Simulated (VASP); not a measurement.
# LaP (P1) in VASP: single point with r2SCAN

Aim: the single point of LaP with r2SCAN.

Everything below comes from runs of VASP 6.6.1. Logs are shortened: lines on timing, memory, paths and dates and some standing lists are left out, and cuts for length are marked.

## Step 1: The cell of the first run

The typed cell holds 16 atoms: a = 8.591 Å, b = 8.591 Å, c = 8.591 Å, α = 60.00°, β = 60.00°, γ = 60.00°.

## Step 2: Single point, r2SCAN

File POSCAR:

```
LaP
1.0
    0.0000000000      6.0748775467      6.0748775467
    6.0748775467      0.0000000000      6.0748775467
    6.0748775467      6.0748775467      0.0000000000
La P
8 8
Direct
    0.0024849061     -0.0048587811      0.0037181819
   -0.0029675495      0.0023161784      0.5012929852
   -0.0038601601      0.4966798058      0.0135839775
   -0.0011770608      0.5036520451      0.4979689676
    0.4956049693      0.0044406656     -0.0020643214
    0.5000007781      0.0007235537      0.4899078997
    0.5098521701      0.4970155327     -0.0012787912
    0.5014972691      0.4961863802      0.4988055276
    0.2468775689      0.2767989951      0.2493880722
    0.2357712545      0.2648138152      0.7428099522
    0.2514584843      0.7554271612      0.2437251597
    0.2607101934      0.7477636323      0.7287634139
    0.7680509548      0.2251419044      0.2588247233
    0.7506276406      0.2327301232      0.7538025194
    0.7374358521      0.7586201474      0.2579481624
    0.7426308539      0.7559453610      0.7560637173
```

File INCAR.step1:

```
SYSTEM = LaP
  ALGO = Normal
  EDIFF = 1E-4
  ENCUT = 520
  GGA = PE
  ISMEAR = -1
  LASPH = .True.
  LCHARG = .False.
  LREAL = Auto
  LWAVE = .True.
  NBANDS = 78
  NELM = 60
  PREC = Accurate
  SIGMA = 0.086
```

File INCAR.step2:

```
SYSTEM = LaP
  ALGO = Normal
  EDIFF = 1E-7
  ENCUT = 520
  ISIF = 2
  ISMEAR = -1
  ISTART = 1
  LASPH = .True.
  LCHARG = .True.
  LELF = .True.
  LMIXTAU = .True.
  LREAL = Auto
  LVHAR = .True.
  LWAVE = .False.
  METAGGA = R2SCAN
  NBANDS = 78
  NELM = 60
  PREC = Accurate
  SIGMA = 0.086
```

File KPOINTS:

```
k-points
0
Gamma
  2 2 2
  0 0 0
```

Potentials or basis: VASP PAW PBE potentials, release 64 (La, P).

On the command line:

```
cat potpaw_PBE.64/La/POTCAR potpaw_PBE.64/P/POTCAR > POTCAR
cp INCAR.step1 INCAR
mpirun -np 1 vasp_std > vasp.out
cp INCAR.step2 INCAR
mpirun -np 1 vasp_std > vasp.out
```

OUTCAR:

```text
SYSTEM = LaP
   EDIFF = 1E-7
   ENCUT = 520
   ISIF = 2
   ISMEAR = -1
   ISTART = 1
   LASPH = .True.
   LREAL = Auto
   METAGGA = R2SCAN
   NELM = 60
   PREC = Accurate

 ion  position               nearest neighbor table
   1  0.002  0.995  0.004-  13 2.95  11 2.97  15 3.05  14 3.05  10 3.06  12 3.18
   2  0.997  0.002  0.501-  13 2.87  14 2.94  12 2.99  16 3.04  11 3.06   9 3.19
   3  0.996  0.497  0.014-   9 2.96  13 3.04  10 3.06  15 3.08  16 3.10  12 3.14
   4  0.999  0.504  0.498-   9 2.89  10 2.93  15 3.05  11 3.06  16 3.10  14 3.16
   5  0.496  0.004  0.998-  14 2.94  16 2.98  11 3.00  15 3.05  10 3.13   9 3.19
   6  0.500  0.001  0.490-  15 2.88  12 2.99  13 3.00   9 3.01  16 3.09  10 3.14
[... 8 lines left out ...]
  15  0.737  0.759  0.258-   6 2.88   8 3.03   4 3.05   1 3.05   5 3.05   3 3.08
  16  0.743  0.756  0.756-   5 2.98   7 2.99   2 3.04   6 3.09   4 3.10   3 3.10

  LATTYP: Found a face centered cubic cell.
 ALAT       =    12.1497550934

  Lattice vectors:

 A1 = (   0.0000000000,   6.0748775467,   6.0748775467)
 A2 = (   6.0748775467,   0.0000000000,   6.0748775467)
 A3 = (   6.0748775467,   6.0748775467,   0.0000000000)

Analysis of symmetry for initial positions (statically):
=====================================================================
 Subroutine PRICEL returns:
 Original cell was already a primitive cell.

 Routine SETGRP: Setting up the symmetry group for a
 face centered cubic supercell.

 Subroutine GETGRP returns: Found  1 space group operations
 (whereof  1 operations were pure point group operations)
 out of a pool of 48 trial point group operations.

The static configuration has the point symmetry C_1 .

Analysis of symmetry for dynamics (positions and initial velocities):
=====================================================================
 Subroutine PRICEL returns:
 Original cell was already a primitive cell.

 Routine SETGRP: Setting up the symmetry group for a
 face centered cubic supercell.

 Subroutine GETGRP returns: Found  1 space group operations
 (whereof  1 operations were pure point group operations)
 out of a pool of 48 trial point group operations.

The dynamic configuration has the point symmetry C_1 .

 Subroutine INISYM returns: Found  1 space group operations
 (whereof  1 operations are pure point group operations),
 and found     1 'primitive' translations

----------------------------------------------------------------------------------------

                                     Primitive cell

  volume of cell :     448.3762

  direct lattice vectors                    reciprocal lattice vectors
     0.000000000  6.074877547  6.074877547    -0.082306186  0.082306186  0.082306186
     6.074877547  0.000000000  6.074877547     0.082306186 -0.082306186  0.082306186
     6.074877547  6.074877547  0.000000000     0.082306186  0.082306186 -0.082306186

  length of vectors
     8.591174216  8.591174216  8.591174216     0.142558496  0.142558496  0.142558496

  position of ions in fractional coordinates (direct lattice)
     0.002484906  0.995141219  0.003718182
     0.997032451  0.002316178  0.501292985
     0.996139840  0.496679806  0.013583977
     0.998822939  0.503652045  0.497968968
     0.495604969  0.004440666  0.997935679
     0.500000778  0.000723554  0.489907900
[... 8 lines left out ...]
     0.737435852  0.758620147  0.257948162
     0.742630854  0.755945361  0.756063717

  ion indices of the primitive-cell ions
   primitive index   ion index
                 1           1
                 2           2
                 3           3
                 4           4
                 5           5
                 6           6
[... 8 lines left out ...]
                15          15
                16          16

----------------------------------------------------------------------------------------

 KPOINTS: k-points

Automatic generation of k-mesh.
 Grid dimensions read from file:
 generate k-points for:    2    2    2

 Generating k-lattice:

  Cartesian coordinates                     Fractional coordinates (reciprocal lattice)
    -0.041153093  0.041153093  0.041153093     0.500000000  0.000000000  0.000000000
     0.041153093 -0.041153093  0.041153093     0.000000000  0.500000000  0.000000000
     0.041153093  0.041153093 -0.041153093     0.000000000  0.000000000  0.500000000

  Length of vectors
     0.071279248  0.071279248  0.071279248

  Shift w.r.t. Gamma in fractional coordinates (k-lattice)
     0.000000000  0.000000000  0.000000000

 Subroutine IBZKPT returns following result:
 ===========================================

 Found      8 irreducible k-points:

 Following reciprocal coordinates:
            Coordinates               Weight
  0.000000  0.000000  0.000000      1.000000
  0.500000  0.000000  0.000000      1.000000
  0.000000  0.500000  0.000000      1.000000
  0.000000  0.000000  0.500000      1.000000
  0.500000  0.500000  0.500000      1.000000
  0.500000  0.500000  0.000000      1.000000
  0.000000  0.500000  0.500000      1.000000
  0.500000  0.000000  0.500000      1.000000
   k-points           NKPTS =      8   k-points in BZ     NKDIM =      8   number of bands    NBANDS=     78
   number of dos      NEDOS =    301   number of ions     NIONS =     16
   total plane-waves  NPLWV = 262144
   dimension x,y,z NGX =    64 NGY =   64 NGZ =   64
   dimension x,y,z NGXF=   128 NGYF=  128 NGZF=  128
   ions per type =               8   8
   NGX,Y,Z   is equivalent  to a cutoff of  12.38, 12.38, 12.38 a.u.
   NGXF,Y,Z  is equivalent  to a cutoff of  24.77, 24.77, 24.77 a.u.
 SYSTEM =  LaP
   PREC   = accura    normal or accurate (medium, high low for compatibility)
   ISTART =      1    job   : 0-new  1-cont  2-samecut
   ICHARG =      0    charge: 1-file 2-atom 10-const
   ISPIN  =      1    spin polarized calculation?
   LNONCOLLINEAR =      F non collinear calculations
   LSORBIT =      F    spin-orbit coupling
   LASPH  =      T    aspherical Exc in radial PAW
   ENCUT  =  520.0 eV  38.22 Ry    6.18 a.u.  15.97 15.97 15.97*2*pi/ulx,y,z
   NELM   =     60;   NELMIN=  2; NELMDL=  0     # of ELM steps
   EDIFF  = 0.1E-06   stopping-criterion for ELM
   LREAL  =      T    real-space projection
   EDIFFG = 0.1E-05   stopping-criterion for IOM
   NSW    =      0    number of steps for IOM
   IBRION =     -1    ionic relax: 0-MD 1-quasi-New 2-CG
   NFREE  =      0    steps in history (QN), initial steepest desc. (CG)
   ISIF   =      2    stress and relaxation
   ISYM   =      2    0-nonsym 1-usesym 2-fastsym
   POTIM  = 0.5000    time-step for ionic-motion
   TEBEG  =    0.0;   TEEND  =   0.0 temperature during run
   PSTRESS=    0.0 pullay stress
   NELECT =     128.0000    total number of electrons
   NUPDOWN=      -1.0000    fix difference up-down
   EMIN   =  10.00;   EMAX   =-10.00  energy-range for DOS
   EFERMI =   0.00;   METHOD = LEGACY
   ISMEAR =    -1;   SIGMA  =   0.09  broadening in eV -4-tet -1-fermi 0-gaus
   EFERMI_NEDOS =   21; number of points for ismear=-14 and -15
   IALGO  =     38    algorithm
   IMIX   =      4    mixing-type and parameters
     AMIX     =   0.40;   BMIX     =  1.00
     AMIX_MAG =   1.60;   BMIX_MAG =  1.00
  volume/ion in A,a.u.               =      28.02       189.11
  Fermi-wavevector in a.u.,A,eV,Ry     =   1.077947  2.037024 15.809550  1.161969
  Thomas-Fermi vector in A             =   2.213872
   LORBIT       =      0    0 simple, 1 ext, 2 COOP (PROOUT), +10 PAW based schemes
   METAGGA = R2SCAN    functional components
   LHFCALC =     F    Hartree Fock is set to
   AEXX    =    0.0000 exact exchange contribution
   IVDW    =     0    specifies the selected vdW correction
   LEPSILON=     F    determine dielectric tensor
   LRPA    =     F    only Hartree local field effects (RPA)
 non-spin polarized calculation
  energy-cutoff  :      520.00
  volume of cell :      448.38
 maximum number of plane-waves:     12150
 NGX is ok and might be reduce to    64
   NGX = 31   NGY = 31   NGZ = 31

 number of electron     127.9999998 magnetization

 Free energy of the ion-electron system (eV)
  ---------------------------------------------------
  ext. energy  EPLUGINS =         0.00000000
  ---------------------------------------------------
  free energy    TOTEN  =      -338.36457802 eV

  energy without entropy =     -338.30576040  energy(sigma->0) =     -338.33516921

 E-fermi :   6.4241     XC(G=0): -10.0670

 val. band max:        6.3013776787   @ k =   0.0000   0.0000   0.0000
 cond. band min:       6.4915943666   @ k =   0.0000   0.0000   0.0000
 fundamental gap:      0.1902166878
 Fermi energy:         6.4241116339

 k-point     1 :       0.0000    0.0000    0.0000
  band No.  band energies     occupation
      1     -26.8246      2.00000
      2     -26.7978      2.00000
      3     -26.7054      2.00000
      4     -26.6902      2.00000
      5     -26.6756      2.00000
      6     -26.6313      2.00000
[... 68 lines left out ...]
     75       9.1086      0.00000
     76       9.1234      0.00000

 k-point     2 :       0.5000    0.0000    0.0000
  band No.  band energies     occupation
      1     -26.8200      2.00000
      2     -26.8006      2.00000
      3     -26.6997      2.00000
      4     -26.6958      2.00000
      5     -26.6745      2.00000
      6     -26.6312      2.00000
[... 68 lines left out ...]
     75       8.9856      0.00000
     76       9.0033      0.00000

 k-point     3 :       0.0000    0.5000    0.0000
  band No.  band energies     occupation
      1     -26.8225      2.00000
      2     -26.7971      2.00000
      3     -26.7061      2.00000
      4     -26.6878      2.00000
      5     -26.6775      2.00000
      6     -26.6300      2.00000
[... 384 lines left out ...]
     75       9.1068      0.00000
     76       9.1408      0.00000

 k-point     8 :       0.5000    0.0000    0.5000
  band No.  band energies     occupation
      1     -26.8198      2.00000
      2     -26.8001      2.00000
      3     -26.6991      2.00000
      4     -26.6927      2.00000
      5     -26.6778      2.00000
      6     -26.6321      2.00000
[... 68 lines left out ...]
     75       9.1245      0.00000
     76       9.1595      0.00000
 [bands above 76 left out]

------------------------ aborting loop because EDIFF is reached ----------------------------------------

  FORCE on cell =-STRESS in cart. coord.  units (eV):
  Direction    XX          YY          ZZ          XY          YZ          ZX
  --------------------------------------------------------------------------------------
  -------------------------------------------------------------------------------------
  Total        0.9642237      0.2318599     -0.1927021      0.1768323      0.1591091     -0.1302630
  in kB        3.4454490      0.8285020     -0.6885802      0.6318727      0.5685425     -0.4654671
  external PRESSURE =       1.1951236 kB  Pullay stress =       0.0000000 kB

 VOLUME and BASIS-vectors are now :
 -----------------------------------------------------------------------------
  energy-cutoff  :      520.00
  volume of cell :      448.38
      direct lattice vectors                 reciprocal lattice vectors
     0.000000000  6.074877547  6.074877547    -0.082306186  0.082306186  0.082306186
     6.074877547  0.000000000  6.074877547     0.082306186 -0.082306186  0.082306186
     6.074877547  6.074877547  0.000000000     0.082306186  0.082306186 -0.082306186

 POSITION                                       TOTAL-FORCE (eV/Angst)
 -----------------------------------------------------------------------------------
      6.06795      0.03768      6.06046        -0.268726     -0.189008      0.176547
      3.05936      9.10214      6.07092        -0.166179      0.466491     -0.130921
      3.09979      6.13395      9.06870        -0.374238     -0.453981      0.399455
      6.08473      9.09283      9.12735         0.303041      0.154240     -0.034698
      6.08931      9.07308      3.03772        -0.110359      0.003964     -0.051864
      2.98053      6.01357      3.04184         0.574761      0.353367     -0.206069
[... 8 lines left out ...]
      6.17553      6.04684      9.08836        -0.532330     -0.121779      0.041679
      9.18527      9.10439      9.10367         0.017759      0.042061      0.070236
 -----------------------------------------------------------------------------------
    total drift:                                0.011523      0.014622     -0.001558

  FREE ENERGIE OF THE ION-ELECTRON SYSTEM (eV)
  ---------------------------------------------------
  free  energy   TOTEN  =      -338.3645780199 eV

  energy  without entropy=     -338.3057604044  energy(sigma->0) =     -338.33516921
```

Run time: 43 min. Hardware: 1 thread of Intel Xeon 6975P-C (Granite Rapids), shared host; peak memory 0.75 GiB.

What came out:

```
Free energy            : -338.3646 eV
Pressure               : 0.1 GPa
Largest force          : 0.906 eV/Å
Band gap on the k mesh : 0.19 eV
```

Forces on the atoms (eV/Å):
```
La  -0.269 -0.189  0.177
La  -0.166  0.466 -0.131
La  -0.374 -0.454  0.399
La   0.303  0.154 -0.035
La  -0.110  0.004 -0.052
La   0.575  0.353 -0.206
La   0.038 -0.356  0.033
La   0.211 -0.038 -0.125
P   -0.503 -0.023 -0.421
P    0.068  0.440 -0.131
P   -0.209  0.137 -0.181
P    0.384  0.532 -0.245
P    0.176 -0.817  0.348
P    0.391 -0.129  0.458
P   -0.532 -0.122  0.042
P    0.018  0.042  0.070
```

Caveat: the k points lie up to 0.45 Å⁻¹ apart; semilocal functionals underestimate gaps, and a narrow one can read as zero; the PAW data sets were made with another functional, which shifts forces and pressure a little; spin-orbit coupling is left out, which moves the levels of the heavy elements.
